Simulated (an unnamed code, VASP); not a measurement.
# LiAg: VASP beside the unnamed code, part 2 of 2

One calculation is typed for both programs; each brings its own data sets. How far apart do they land? The cell is taken from a series of runs on this material, whose earlier steps may have relaxed, scaled, displaced or heated it; both programs get it as it stands.

VASP 6.6.1 and the unnamed code.

So far: The structure; VASP: zone-centre phonons, PBEsol.

## 3. The unnamed code: zone-centre phonons, PBEsol

Level of this step: the unnamed code beside VASP: Kohn-Sham DFT, plane waves, PBEsol (unnamed code).

The unnamed code runs on its PAW soft_1 files.

The same cell, functional, mesh and smearing now go to the unnamed code, which takes its cutoff from its data sets.

Input file input.yaml:

```yaml
crystal:
  lattice:
    - [3.078667538, 0.0, 0.0]
    - [0.0, 3.078667538, 0.0]
    - [0.0, 0.0, 3.078667538]
  atoms:
    - { symbol: Li, position: [0.0, 0.0, 0.0] }
    - { symbol: Ag, position: [0.5, 0.5, 0.5] }
kpoints:
  mp_grid: { grid: [16, 16, 16] }
hamiltonian:
  xc: pbesol
  pseudopotentials: { kind: paw, paw: { folder: soft_1 }, xc_functional: pbe }
scf:
  occupations: { method: methfessel_paxton, width: 0.2 }
output:
  eigenvalues: true
phonons:
  method: dfpt
  qmesh: [4, 4, 4]
  temperatures: { t_max: 1000, t_step: 50 }
  qpath:
    path:
      - [[0.0, 0.0, 0.0], [0.0, 0.5, 0.0], [0.5, 0.5, 0.0], [0.0, 0.0, 0.0], [0.5, 0.5, 0.5], [0.0, 0.5, 0.0]]
      - [[0.5, 0.5, 0.5], [0.5, 0.5, 0.0]]
    npoints: 10
```

Started as:

```bash
> dft run input.yaml --threads 4 --pin off --max-ram 10240MiB --backend cpu --events-out ev --progress --plain --runs-dir out
```

Numbers of over 12 decimals in the logs are rounded to 6 here.

The program printed:

```text
Engine: dft, aarch64-unknown-linux-gnu
Pseudopotentials: kind: paw
Pseudopotential: Li, paw, valence charge 3, recommended cutoff 420 eV (normal), soft_1/Li.paw
Pseudopotential: Ag, paw, valence charge 19, recommended cutoff 420 eV (normal), soft_1/Ag.paw
Functional definition: PBEsol
  exchange = pbesol_x
  correlation = pbesol_c
Crystal: 2 atoms, lattice volume = 29.180 Å³
Basis set: ecut = 420 eV, 587 PW (Γ), exchange–correlation on 48×48×48 points (8 copies of the dense FFT grid, shifted against one another)
Bands: 15, of which v1, the nominal top of the filled ones, is band 11 counted from 1 (10 counted from 0)
Symmetry: 48 space group operations
k-points: 165 of 4096
Non-local potential: Li, projectors of the file, l = 0: 3, l = 1: 2, l = 2: 1
Non-local potential: Ag, projectors of the file, l = 0: 3, l = 1: 2, l = 2: 2, l = 3: 1
PAW form: soft (Blöchl's): semilocal exchange-correlation on the pseudo side does not see the compensation charge
PAW frozen core: Ag, regenerated for the run's functional, and the local potential with it (the file was generated under x = pbe(κ = 0.804, μ = 0.219515), c = pbe(β = 0.066725))
PAW one-centre angular grid: Li, 110 points (default); XC on 64 Gauss nodes
PAW one-centre angular grid: Ag, 590 points (default); XC on 64 Gauss nodes
Initial density: superposition of atomic densities (chi_scale 0.1, normalization cell, long waves kept (reshape's long-wave potential 0.00 eV rms))
Initial wavefunctions: pseudopotential atomic-orbital guess
Functional: x = pbesol(κ = 0.804, μ = 0.123457), c = pbesol(β = 0.046)
SCF iter   1: F=—  HF=-7726.749117 eV  |F-HF|=—  |Δ(HF+E_count)|=         —  Δρ=1.08e-1  dr2=4.55e0  ethr=3.10e-3  ⟨swp⟩=4.1  Hψ=10878  notcnv=0
preconditioner: auto → none  [metal: Δε(μ)=0.037 eV  Ē_g=9.997 eV  σ=0.200 eV  W_gap=0.15  n_scr=6 (ndim 8)  ℏωp=23.8 eV  f_vac=0.000  D(μ)=0.80/eV (n_scr^D=6)  sad-step TF]
SCF iter   2: F=—  HF=-7726.153039 eV  |F-HF|=—  |Δ(HF+E_count)|=   5.96e-1  S|Δr|=    0.00e0  Δρ=6.54e-2  dr2=1.86e0  ethr=3.10e-3  ⟨swp⟩=2.1  Hψ=4492  notcnv=0  defer=15
SCF iter   3: F=—  HF=-7725.691755 eV  |F-HF|=—  |Δ(HF+E_count)|=   4.61e-1  S|Δr|=    0.00e0  Δρ=1.40e-2  dr2=8.18e-2  ethr=3.10e-3  ⟨swp⟩=2.2  Hψ=4080  notcnv=0  defer=15
SCF iter   4: F=—  HF=-7725.670794 eV  |F-HF|=—  |Δ(HF+E_count)|=   2.10e-2  S|Δr|=    0.00e0  Δρ=1.11e-3  dr2=3.29e-4  ethr=3.72e-4  ⟨swp⟩=1.2  Hψ=3856  notcnv=0  defer=14
SCF iter   5: F=—  HF=-7725.670884 eV  |F-HF|=—  |Δ(HF+E_count)|=   9.04e-5  S|Δr|=    0.00e0  Δρ=3.91e-4  dr2=6.79e-5  ethr=1.49e-6  ⟨swp⟩=2.0  Hψ=3488  notcnv=0  defer=14
SCF iter   6: F=—  HF=-7725.670863 eV  |F-HF|=—  |Δ(HF+E_count)|=   2.13e-5  S|Δr|=    0.00e0  Δρ=1.06e-4  dr2=4.81e-6  ethr=3.09e-7  ⟨swp⟩=2.0  Hψ=3255  notcnv=0  defer=14
SCF iter   7: F=—  HF=-7725.670861 eV  |F-HF|=—  |Δ(HF+E_count)|=   1.91e-6  S|Δr|=    0.00e0  Δρ=1.36e-5  dr2=7.81e-8  ethr=2.19e-8  ⟨swp⟩=2.5  Hψ=3277  notcnv=0  defer=14
SCF iter   8: F=—  HF=-7725.670859 eV  |F-HF|=—  |Δ(HF+E_count)|=   2.30e-6  S|Δr|=    0.00e0  Δρ=5.07e-7  dr2=1.22e-10  ethr=3.55e-10  ⟨swp⟩=2.1  Hψ=3321  notcnv=0  defer=14
SCF iter   9: F=-7725.670859 eV  HF=-7725.670859 eV  |F-HF|=9.09e-13  |Δ(HF+E_count)|=  6.09e-11  S|Δr|=    0.00e0  Δρ=6.35e-8  dr2=1.54e-12  ethr=1.00e-12  ⟨swp⟩=5.5  Hψ=9946  notcnv=0
SCF 1 converged in 9 iterations: F = -7725.670859 eV  dr2 = 1.54e-12
  greatest PAW one-centre occupation: 1.001 electrons in one spin orbital (limit 2), on the Ag atom at site 1 (counted from 0), in its partial waves of l = 0
Initial density: read from a saved state, or passed on in memory by an earlier SCF of this step, an earlier step, the calling program or the single point that the run made first
iter 1 solved again at ethr=1.93e-9 eV; its pass at ethr=3.10e-3 eV (dr2=4.24e-7 eV) is discarded
SCF iter   1: F=—  HF=-7725.670859 eV  |F-HF|=—  |Δ(HF+E_count)|=         —  Δρ=1.04e-7  dr2=3.91e-12  ethr=1.93e-9  ⟨swp⟩=3.4  Hψ=18102  notcnv=0
preconditioner: auto → none  [metal: Δε(μ)=0.025 eV  Ē_g=11.342 eV  σ=0.200 eV  W_gap=0.11  n_scr=6 (ndim 8)  ℏωp=23.8 eV  f_vac=0.000  D(μ)=0.67/eV (n_scr^D=0)]
SCF iter   2: F=-7725.670859 eV  HF=-7725.670859 eV  |F-HF|=5.46e-12  |Δ(HF+E_count)|=  2.74e-10  S|Δr|=    0.00e0  Δρ=1.21e-7  dr2=3.69e-12  ethr=1.00e-12  ⟨swp⟩=5.1  Hψ=9457  notcnv=0
SCF 2 converged in 2 iterations: F = -7725.670859 eV  dr2 = 3.69e-12
phonons: the bands overlap, so this run is a metal and interpolates without the dipole-dipole term. If the crystal is really an insulator or semiconductor, its LO-TO splitting is missing
NSCF: frozen V_eff on 165 k-points
WARN: eigensolver did not converge in 4 slots of this pass, the one above among them; of largest residual over every band (k=109): 1 band(s) unlocked (lowest unlocked band 14, counted from 0; max residual 8.60e-4 eV among the unlocked bands, 8.60e-4 eV over every band); of lowest unlocked band (k=82): band 14
NSCF: frozen V_eff on 405 k-points
DFPT response loops at q = (0, 0, 0) (fractional): preconditioner auto → Kerker (q_TF=auto, 2.603 Å⁻¹) (partly filled bands, converged f_vac=0.000); β = 1.00, the filter's whole step (`scf.mixing.beta` (0.50) is not read by the response loops under this deck's `scf.mixing.preconditioner`; to damp them name `kerker` or `kerker_dos`, under which they read `scf.mixing.beta`, and type it under 1.00, their step now; both keys bind the ground state too); Broyden in place of MSR1
NSCF: frozen V_eff on 2592 k-points
DFPT response loops at q = (0, 0, 0.25) (fractional): mixed as the last ones told, above
NSCF: frozen V_eff on 1458 k-points
DFPT response loops at q = (0, 0, -0.5) (fractional): mixed as the last ones told, above
NSCF: frozen V_eff on 4608 k-points
DFPT response loops at q = (0, 0.25, 0.25) (fractional): mixed as the last ones told, above
NSCF: frozen V_eff on 2592 k-points
DFPT response loops at q = (0, 0.25, -0.5) (fractional): mixed as the last ones told, above
NSCF: frozen V_eff on 1458 k-points
DFPT response loops at q = (0, -0.5, -0.5) (fractional): mixed as the last ones told, above
NSCF: frozen V_eff on 4352 k-points
DFPT response loops at q = (0.25, 0.25, 0.25) (fractional): mixed as the last ones told, above
NSCF: frozen V_eff on 4608 k-points
DFPT response loops at q = (0.25, 0.25, -0.5) (fractional): mixed as the last ones told, above
NSCF: frozen V_eff on 2592 k-points
DFPT response loops at q = (0.25, -0.5, -0.5) (fractional): mixed as the last ones told, above
NSCF: frozen V_eff on 810 k-points
DFPT response loops at q = (-0.5, -0.5, -0.5) (fractional): mixed as the last ones told, above
SCF converged after 9 iterations
Stability not checked: this state was not tested for a lower state beside it, because cold or Methfessel-Paxton smearing, or corrected tetrahedra, fill the levels in a way that the test cannot read (fill_not_monotonic; see scf.lower_state_search)
Free energy (F): -7725.670859 eV
Harris-Foulkes:  -7725.670859 eV  (|F-HF|=9.09e-13)
Internal energy: -7725.670002 eV  (E = F + TS)
E sigma→0 (E₀):  -7725.670645 eV
Entropy (-TS):   -0.000857 eV (-0.428 meV/atom)
Fermi energy:    11.207562 eV
--- Per-component energies (eV) ---
  E_band       = -413.466812
  E_kinetic    = 485.496880
  E_local      = -2775.141025  (includes V_loc(G=0)·N_el)
  E_nonlocal   = 14.820890
  E_hartree    = 1295.755049
  E_xc         = -167.324329
  E_vxc        = -212.922974  (∫ρ·V_xc dr)
  E_paw        = -3910.723105  (= ΣΔE_a)
  E_vpaw       = -517.231228  (= ΣTr[D̂ρ^β])
  E_aug_tail   = 0.000630  (compensation charges beyond the density's cutoff)
  E_ewald      = -2668.877732
  E_core_change = 0.322740  (= ΣΔE_core)
  E_smearing   = -0.000857  (= −TS)
  E_closure    = -0.000000  (closes the sum)
  Σ components = -7725.670859   (vs F -7725.670859, Δ=0.00e0)
--- Band table (eV; the first three rows and the last of 165) ---
  k-point 0: bands = [... 7 lower, 5.6257, 7.2690, 7.2690, 7.2690, 18.3591, 18.3591, 18.3591, 23.4104]
  k-point 1: bands = [... 7 lower, 5.6570, 7.2429, 7.2429, 7.2712, 17.9215, 18.4557, 18.4557, 23.3967]
  k-point 2: bands = [... 7 lower, 5.7677, 7.1697, 7.1697, 7.2774, 16.9120, 18.7406, 18.7406, 23.3567]
  k-point 164: bands = [... 7 lower, 5.6175, 7.8353, 7.8353, 15.7469, 15.7469, 15.7469, 17.8871, 17.8871]
--- Phonons (Γ-DFPT): 2 representative perturbations + reference (Σ response iterations 7) ---
  ASR residual: 2.925e-5 → 0.000e0 eV/Å²; symmetrization residual: 2.451e-7 eV/Å²
  ASR residual per site (eV/Å²): 9.84e-6 2.93e-5
  Γ frequencies (cm⁻¹): 0.00 0.00 0.00 352.67 352.67 352.67
--- Phonons (arbitrary-q DFPT): 10 irreducible q on the 4×4×4 mesh ---
  q = [0.0000, 0.0000, 0.0000] (star 1, of the zone-centre solve; hermiticity 1.64e-7, symmetrization 1.63e-11): 0.00 0.00 0.00 352.67 352.67 352.67
  q = [0.0000, 0.0000, 0.2500] (star 6, 4 solved perturbations in 4032 linear systems a pass and spin channel, the states on 1296 of 4096 k-point pairs; hermiticity 2.37e-7, symmetrization 1.30e-12): 61.23 61.23 70.78 346.14 346.14 369.10
  q = [0.0000, 0.0000, -0.5000] (star 3, 4 solved perturbations in 2268 linear systems a pass and spin channel, the states on 729 of 4096 k-point pairs; hermiticity 1.60e-13, symmetrization 1.22e-12): 92.80 92.80 98.30 341.47 341.47 395.49
  q = [0.0000, 0.2500, 0.2500] (star 12, 4 solved perturbations in 7056 linear systems a pass and spin channel, the states on 2304 of 4096 k-point pairs; hermiticity 1.34e-7, symmetrization 1.03e-12): 27.76 76.72 90.47 337.43 360.78 367.16
  q = [0.0000, 0.2500, -0.5000] (star 12, 6 solved perturbations on 1296 of 4096 k-point pairs; hermiticity 4.31e-7, symmetrization 8.50e-14): 67.95 74.26 95.14 329.05 362.55 386.31
  q = [0.0000, -0.5000, -0.5000] (star 3, 4 solved perturbations in 2268 linear systems a pass and spin channel, the states on 729 of 4096 k-point pairs; hermiticity 4.13e-7, symmetrization 6.86e-13): 47.64 47.64 96.43 304.38 375.55 375.55
  q = [0.2500, 0.2500, 0.2500] (star 8, 2 solved perturbations on 2176 of 4096 k-point pairs; hermiticity 1.40e-7, symmetrization 3.25e-12): 70.28 70.28 86.83 358.05 367.21 367.21
  q = [0.2500, 0.2500, -0.5000] (star 12, 4 solved perturbations in 7056 linear systems a pass and spin channel, the states on 2304 of 4096 k-point pairs; hermiticity 2.50e-7, symmetrization 3.83e-12): 75.78 75.94 89.43 354.64 375.49 384.61
  q = [0.2500, -0.5000, -0.5000] (star 6, 4 solved perturbations in 4032 linear systems a pass and spin channel, the states on 1296 of 4096 k-point pairs; hermiticity 1.84e-7, symmetrization 1.72e-12): 82.12 82.12 94.38 367.32 392.39 392.39
  q = [-0.5000, -0.5000, -0.5000] (star 1, 2 solved perturbations on 405 of 4096 k-point pairs; hermiticity 3.62e-13, symmetrization 1.69e-11): 98.37 98.37 98.37 403.68 403.68 403.68
  sum rule: each row above includes the acoustic sum rule's correction from the zone centre's row sums; it moved no ω² by more than (0.62 cm⁻¹)²
  mesh force constants: q→R imaginary residual 3.53e-18; ASR residual 2.925e-5 → 0.000e0 eV/Å²; symmetrization residual 3.109e-15 eV/Å²
  interpolated dispersion: 62 rows × 6 modes
  density of states and harmonic sums: on the 20×20×20 q-mesh, interpolated from the force constants of a 4×4×4 supercell (no non-analytic term)
  largest difference from the sums on the solved wave vectors: F 1.21e-2 eV, S 1.59e-5 and C_V 3.75e-6 eV/K
  zero-point energy: 0.081549 eV/cell   skipped modes (ω ≤ 0): 5, of them read as no rigid motion or as one in doubt: 2 (3.000e-3 modes/cell left out, lowest -7.31 cm⁻¹)   left out of the sums: 5.62e-4 of the cell's modes: C_V's classical limit lies that fraction below 3 k_B per atom; for a crystal, a wire or a layer, F and S can be off by more, and a phonons.interpolated_qmesh denser along its periods is the remedy for the sampling
```

Elapsed: 6.7 min, on 4 threads of Arm Neoverse V1, shared host; peak memory 2.2 GiB.

Reading the cycles: dr2 is the Hartree energy of the density residual (eV), the measure of convergence; HF is the Harris–Foulkes estimate of the energy, which meets the free energy F at convergence.

## 4. Comparison

Known differences besides the potentials themselves: VASP's run holds the zone centre alone; the data sets hold 22 valence electrons in the unnamed code (on its PAW soft_1 files) and 14 in VASP; the cutoff is 420 eV in the unnamed code and 750 eV in VASP; the unnamed code makes its cores anew for this functional, VASP keeps those of its PBE data sets. Total energies have different zeros and are not compared.

Compared:

```
                  quantity  unnamed  VASP  difference
optical mode 1 to 3 (cm⁻¹)   352.7  352.0     +0.20 %
```

Modes are paired by rising frequency, not by their patterns, so a pair may set unlike modes beside each other; they are those without the splitting of longitudinal modes.

## 5. Results

```yaml
r_m_s_difference_of_the_optical_zone_centre_modes_each_program_s_sorted_by_frequency_zone_centre_phonons_pbesol: 0.70 cm⁻¹
```

In words: The r.m.s. difference of the optical zone-centre modes, each program's sorted by frequency is 0.70 cm⁻¹ (zone-centre phonons, PBEsol). The data sets hold unlike numbers of valence electrons (22 in the unnamed code and 14 in VASP), so part of the differences may come from the potentials. Such differences can come from data sets, numerical settings and the points named under the comparisons, not from the functional's error against experiment.

[Lines on the potential files, build, host, timing and source positions are cut from VASP's logs without a mark.]

[Logs are printed without paths, hosts, clocks, repeated set-up lines and the standing remarks that a program may print on its own settings, such as how far it seeks lower states.]

[Hosts, paths, dates, database ids (printed as entryN), source tags and the programs' standing remarks are cut or masked in the printed files.]

[VASP runs that did not converge can be left out without a line of their own.]
